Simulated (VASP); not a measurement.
# GdZnGe (P-6m2) in VASP: a series of runs, part 2 of 2

VASP 6.6.1. Earlier steps stand in the parts before.

**3. Single point, PBEsol, collinear spin, ferromagnetic start (19.66 Å³/atom)**

This run uses another cell than the first one, of 19.66 Å³/atom.

The input, INCAR:

```
PREC = Accurate
ENCUT = 520
EDIFF = 1E-6
ISMEAR = 0
SIGMA = 0.05
LREAL = False
LASPH = True
NELM = 150
ALGO = Normal
ISIF = 2
LWAVE = False
LCHARG = False
ISPIN = 2
MAGMOM = 7.73 0 0
LORBIT = 11
LMAXMIX = 6
GGA = PS
NBANDS = 33
```

The input, KPOINTS:

```
Automatic mesh
0
Gamma
  8 8 8
```

The input, POSCAR:

```
GdZnGe
1.0
    4.1234504769      0.0000000000      0.0000000000
   -2.0617252385      3.5710128642      0.0000000000
    0.0000000000      0.0000000000      4.0062935502
Gd Ge Zn
1 1 1
Direct
    0.6666666667      0.3333333333      0.0000000000
    0.3333333333      0.6666666667      0.5000000000
    0.0000000000      0.0000000000      0.5000000000
```

Potentials or basis: VASP PAW PBE potentials, release 64 (Gd, Ge_d, Zn).

Started as:

```
$ cat potpaw_PBE.64/Gd/POTCAR potpaw_PBE.64/Ge_d/POTCAR potpaw_PBE.64/Zn/POTCAR > POTCAR
$ mpirun -np 1 vasp_std > vasp.out
```

OUTCAR:

```text
PREC = Accurate
   ENCUT = 520
   EDIFF = 1E-6
   ISMEAR = 0
   LREAL = False
   LASPH = True
   NELM = 150
   ISIF = 2
   ISPIN = 2
   LORBIT = 11
   GGA = PS

 ion  position               nearest neighbor table
   1  0.667  0.333  0.000-   2 3.11   2 3.11   2 3.11   2 3.11   3 3.11   3 3.11   3 3.11   3 3.11
                             3 3.11   3 3.11   2 3.11   2 3.11
   2  0.333  0.667  0.500-   3 2.38   3 2.38   3 2.38   1 3.11   1 3.11   1 3.11   1 3.11   1 3.11
                             1 3.11
   3  0.000  0.000  0.500-   2 2.38   2 2.38   2 2.38   1 3.11   1 3.11   1 3.11   1 3.11   1 3.11
                             1 3.11

  LATTYP: Found a hexagonal cell.
 ALAT       =     4.1234504769
 C/A-ratio  =     0.9715876479

  Lattice vectors:

 A1 = (   4.1234504769,   0.0000000000,   0.0000000000)
 A2 = (  -2.0617252385,   3.5710128642,   0.0000000000)
 A3 = (   0.0000000000,   0.0000000000,   4.0062935502)

Analysis of symmetry for initial positions (statically):
=====================================================================
 Subroutine PRICEL returns:
 Original cell was already a primitive cell.

 Routine SETGRP: Setting up the symmetry group for a
 hexagonal supercell.

 Subroutine GETGRP returns: Found 12 space group operations
 (whereof 12 operations were pure point group operations)
 out of a pool of 24 trial point group operations.

The static configuration has the point symmetry D_3h.

Analysis of symmetry for dynamics (positions and initial velocities):
=====================================================================
 Subroutine PRICEL returns:
 Original cell was already a primitive cell.

 Routine SETGRP: Setting up the symmetry group for a
 hexagonal supercell.

 Subroutine GETGRP returns: Found 12 space group operations
 (whereof 12 operations were pure point group operations)
 out of a pool of 24 trial point group operations.

The dynamic configuration has the point symmetry D_3h.

Analysis of structural, dynamic, and magnetic symmetry:
=====================================================================
 Subroutine PRICEL returns:
 Original cell was already a primitive cell.

 Routine SETGRP: Setting up the symmetry group for a
 hexagonal supercell.

 Subroutine GETGRP returns: Found 12 space group operations
 (whereof 12 operations were pure point group operations)
 out of a pool of 24 trial point group operations.

The overall configuration has the point symmetry D_3h.

 Subroutine INISYM returns: Found 12 space group operations
 (whereof 12 operations are pure point group operations),
 and found     1 'primitive' translations

----------------------------------------------------------------------------------------

                                     Primitive cell

  volume of cell :      58.9923

  direct lattice vectors                    reciprocal lattice vectors
     4.123450477  0.000000000  0.000000000     0.242515341  0.140016298  0.000000000
    -2.061725238  3.571012864  0.000000000     0.000000000  0.280032595  0.000000000
     0.000000000  0.000000000  4.006293550     0.000000000  0.000000000  0.249607271

  length of vectors
     4.123450477  4.123450477  4.006293550     0.280032595  0.280032595  0.249607271
[... 81 lines left out ...]
   ENCUT  =  520.0 eV  38.22 Ry    6.18 a.u.   7.67  7.67  7.45*2*pi/ulx,y,z
   NELM   =    150;   NELMIN=  2; NELMDL= -5     # of ELM steps
   EDIFF  = 0.1E-05   stopping-criterion for ELM
   LREAL  =      F    real-space projection
   EDIFFG = 0.1E-04   stopping-criterion for IOM
   NSW    =      0    number of steps for IOM
   IBRION =     -1    ionic relax: 0-MD 1-quasi-New 2-CG
   NFREE  =      0    steps in history (QN), initial steepest desc. (CG)
   ISIF   =      2    stress and relaxation
   ISYM   =      2    0-nonsym 1-usesym 2-fastsym
   POTIM  = 0.5000    time-step for ionic-motion
   TEBEG  =    0.0;   TEEND  =   0.0 temperature during run
   PSTRESS=    0.0 pullay stress
   NELECT =      44.0000    total number of electrons
   NUPDOWN=      -1.0000    fix difference up-down
   EMIN   =  10.00;   EMAX   =-10.00  energy-range for DOS
   EFERMI =   0.00;   METHOD = LEGACY
   ISMEAR =     0;   SIGMA  =   0.05  broadening in eV -4-tet -1-fermi 0-gaus
   EFERMI_NEDOS =   21; number of points for ismear=-14 and -15
   IALGO  =     38    algorithm
   IMIX   =      4    mixing-type and parameters
     AMIX     =   0.40;   BMIX     =  1.00
     AMIX_MAG =   1.60;   BMIX_MAG =  1.00
  volume/ion in A,a.u.               =      19.66       132.70
  Fermi-wavevector in a.u.,A,eV,Ry     =   1.484661  2.805603 29.990224  2.204219
  Thomas-Fermi vector in A             =   2.598170
   LORBIT       =     11    0 simple, 1 ext, 2 COOP (PROOUT), +10 PAW based schemes
   GGA     = PS    functional components
   LHFCALC =     F    Hartree Fock is set to
   AEXX    =    0.0000 exact exchange contribution
   IVDW    =     0    specifies the selected vdW correction
   LEPSILON=     F    determine dielectric tensor
   LRPA    =     F    only Hartree local field effects (RPA)
 spin polarized calculation
 Gauss-broadening in eV      SIGMA  =   0.05
  energy-cutoff  :      520.00
  volume of cell :       58.99
 maximum number of plane-waves:      1611
 NGX is ok and might be reduce to    32
   NGX = 15   NGY = 15   NGZ = 15

 number of electron      44.0000017 magnetization       7.1556735

 Free energy of the ion-electron system (eV)
  ---------------------------------------------------
  ext. energy  EPLUGINS =         0.00000000
  ---------------------------------------------------
  free energy    TOTEN  =       -20.63178683 eV

  energy without entropy =      -20.62952348  energy(sigma->0) =      -20.63065515

 E-fermi :   4.4264     XC(G=0): -11.4447

 val. band max:        4.4191108188   @ k =   0.2500  -0.0000   0.3750
 cond. band min:       4.4375114786   @ k =   0.0000   0.0000   0.3750
 fundamental gap:      0.0184006598
 Fermi energy:         4.4263740697

 spin component 1

 k-point     1 :       0.0000    0.0000    0.0000
  band No.  band energies     occupation
      1     -40.5190      1.00000
      2     -19.5693      1.00000
      3     -19.5693      1.00000
      4     -19.5132      1.00000
      5     -19.5128      1.00000
      6     -19.5128      1.00000
[... 853 lines left out ...]
     32      11.4276      0.00000
     33      13.2616      0.00000

 [... further k-points ...]

 spin component 2

 k-point     1 :       0.0000    0.0000    0.0000
  band No.  band energies     occupation
      1     -37.3828      1.00000
      2     -19.5719      1.00000
      3     -19.5719      1.00000
      4     -19.5209      1.00000
      5     -19.5200      1.00000
      6     -19.5200      1.00000
[... 853 lines left out ...]
     32      12.1162      0.00000
     33      13.6240      0.00000

 [... further k-points ...]

------------------------ aborting loop because EDIFF is reached ----------------------------------------

  FORCE on cell =-STRESS in cart. coord.  units (eV):
  Direction    XX          YY          ZZ          XY          YZ          ZX
  --------------------------------------------------------------------------------------
  -------------------------------------------------------------------------------------
  Total        0.7274160      0.7274160      0.6845608     -0.0000000      0.0000000      0.0000000
  in kB       19.7559758     19.7559758     18.5920653     -0.0000000      0.0000000      0.0000000
  external PRESSURE =      19.3680056 kB  Pullay stress =       0.0000000 kB

 VOLUME and BASIS-vectors are now :
 -----------------------------------------------------------------------------
  energy-cutoff  :      520.00
  volume of cell :       58.99
      direct lattice vectors                 reciprocal lattice vectors
     4.123450477  0.000000000  0.000000000     0.242515341  0.140016298  0.000000000
    -2.061725238  3.571012864  0.000000000     0.000000000  0.280032595  0.000000000
     0.000000000  0.000000000  4.006293550     0.000000000  0.000000000  0.249607271

 POSITION                                       TOTAL-FORCE (eV/Angst)
 -----------------------------------------------------------------------------------
      2.06173      1.19034      0.00000        -0.000000      0.000000      0.000000
     -0.00000      2.38068      2.00315         0.000000     -0.000000      0.000000
      0.00000      0.00000      2.00315         0.000000      0.000000      0.000000
 -----------------------------------------------------------------------------------
    total drift:                               -0.000001      0.000001     -0.000000

  FREE ENERGIE OF THE ION-ELECTRON SYSTEM (eV)
  ---------------------------------------------------
  free  energy   TOTEN  =       -20.6317868274 eV

  energy  without entropy=      -20.6295234794  energy(sigma->0) =      -20.63065515

 total charge

# of ion       s       p       d       f       tot
--------------------------------------------------
    1        2.022   5.594   0.563   6.989  15.168
    2        1.104   1.374  10.015   0.000  12.493
    3        0.641   0.640   9.705   0.000  10.986
--------------------------------------------------
tot          3.767   7.608  20.283   6.989  38.647

 magnetization (x)

# of ion       s       p       d       f       tot
--------------------------------------------------
    1       -0.005  -0.073   0.112   6.812   6.847
    2       -0.008  -0.028   0.005   0.000  -0.031
    3       -0.008   0.004   0.004   0.000   0.001
--------------------------------------------------
tot         -0.021  -0.096   0.121   6.812   6.816
```

Wall time 3.3 min (1 thread of Intel Xeon 6975P-C (Granite Rapids), shared host); peak memory 0.33 GiB.

Results:

* Free energy: -20.6318 eV
* Pressure: 1.9 GPa
* Net moment: 7.16 μB per cell
* Site moments: Gd +6.85; Ge -0.03; Zn +0.00 μB
* Valence electrons inside the program's atomic spheres: Gd 15.17; Ge 12.49; Zn 10.99

Caveat: the PAW data sets were made with another functional, which shifts forces and pressure a little; spin-orbit coupling is left out, which moves the levels of the heavy elements; semilocal functionals describe open f shells poorly, which spoils levels, moments and volumes. The state reached can hang on the start; a lower one may exist.

**4. Single point, PBEsol, collinear spin, ferromagnetic start (20.47 Å³/atom)**

This run uses another cell than the first one, of 20.47 Å³/atom.

The input, INCAR:

```
PREC = Accurate
ENCUT = 520
EDIFF = 1E-6
ISMEAR = 0
SIGMA = 0.05
LREAL = F
LASPH = T
NELM = 150
ALGO = Normal
ISIF = 2
LWAVE = F
LCHARG = F
ISPIN = 2
MAGMOM = 7.73 0 0
LORBIT = 11
LMAXMIX = 6
GGA = PS
NBANDS = 33
```

KPOINTS is that of step 3.

The input, POSCAR:

```
GdZnGe
1.0
    4.1650746529      0.0000000000      0.0000000000
   -2.0825373265      3.6070604580      0.0000000000
    0.0000000000      0.0000000000      4.0868890727
Gd Ge Zn
1 1 1
Direct
    0.6666666667      0.3333333333      0.0000000000
    0.3333333333      0.6666666667      0.5000000000
    0.0000000000      0.0000000000      0.5000000000
```

Started as:

```
$ cat potpaw_PBE.64/Gd/POTCAR potpaw_PBE.64/Ge_d/POTCAR potpaw_PBE.64/Zn/POTCAR > POTCAR
$ mpirun -np 1 vasp_std > vasp.out
```

Run time: 3 min. Hardware: 1 thread of Intel Xeon 6975P-C (Granite Rapids), shared host; peak memory 0.34 GiB.

The run converged. Its results:

| Item | Value |
| --- | --- |
| Free energy | -20.6347 eV |
| Pressure | -1.5 GPa |
| Net moment | 7.15 μB per cell |
| Site moments | Gd +6.84; Ge -0.03; Zn -0.00 μB |
| Valence electrons inside the program's atomic spheres | Gd 15.14; Ge 12.46; Zn 10.95 |

Levels at points of the mesh, in eV from the Fermi level:
Spin up:
```csv
k point,band 22,band 23,band 24,band 25,band 26,band 27,band 28,band 29,band 30,band 31
"(0.00, 0.00, 0.00)",-4.61,-1.12,-1.12,-0.51,-0.23,0.96,2.91,2.91,3.94,3.94
"(0.50, 0.00, 0.00)",-4.63,-4.61,-1.37,-1.00,-0.99,2.52,3.48,3.58,3.66,3.83
"(0.00, 0.00, 0.50)",-4.62,-4.61,0.26,0.26,1.14,1.14,1.47,1.47,2.40,3.29
"(0.50, 0.00, 0.50)",-4.62,-4.43,-2.54,-2.24,-1.07,2.30,3.84,3.97,4.37,5.26
```
Spin down:
```
           k point  band 16  band 17  band 18  band 19  band 20  band 21
(0.00, 0.00, 0.00)    -0.89    -0.89    -0.52     0.03     0.11     0.52
(0.50, 0.00, 0.00)    -5.84    -1.51    -0.74    -0.54     0.47     0.53
(0.00, 0.00, 0.50)    -4.44    -0.21    -0.21     0.43     0.52     0.65
(0.50, 0.00, 0.50)    -4.87    -2.36    -1.98    -0.71     0.47     0.59
```

Caveat: the PAW data sets were made with another functional, which shifts forces and pressure a little; spin-orbit coupling is left out, which moves the levels of the heavy elements; semilocal functionals describe open f shells poorly, which spoils levels, moments and volumes. The state reached can hang on the start; a lower one may exist.

**5. The runs side by side**

| cell | gap on the mesh (eV) | pressure (GPa) | moment (μB) |
| --- | --- | --- | --- |
| a = 4.103, b = 4.103, c = 3.965 Å, angles 90.0, 90.0, 120.0°, 3 atoms | none | 3.8 | 7.16 |
| a = 4.123, b = 4.123, c = 4.006 Å, angles 90.0, 90.0, 120.0°, 3 atoms | none | 1.9 | 7.16 |
| a = 4.165, b = 4.165, c = 4.087 Å, angles 90.0, 90.0, 120.0°, 3 atoms | none | -1.5 | 7.15 |

Alike in all rows: task single point; level PBEsol; potentials or basis VASP PAW PBE potentials, release 64 (Gd, Ge_d, Zn); spin collinear, ferromagnetic start; k mesh 8 × 8 × 8; cutoff (eV) 520; smearing gaussian 0.05 eV.

Caveats: the PAW data sets were made with another functional, which shifts forces and pressure a little; spin-orbit coupling is left out, which moves the levels of the heavy elements; semilocal functionals describe open f shells poorly, which spoils levels, moments and volumes; the cell stands under pressure (at least some runs).

Total energies depend on the potentials used, so only differences within one code and one set of settings carry meaning.

The gap in the log of VASP goes by the Fermi energy; the results here count the filled bands.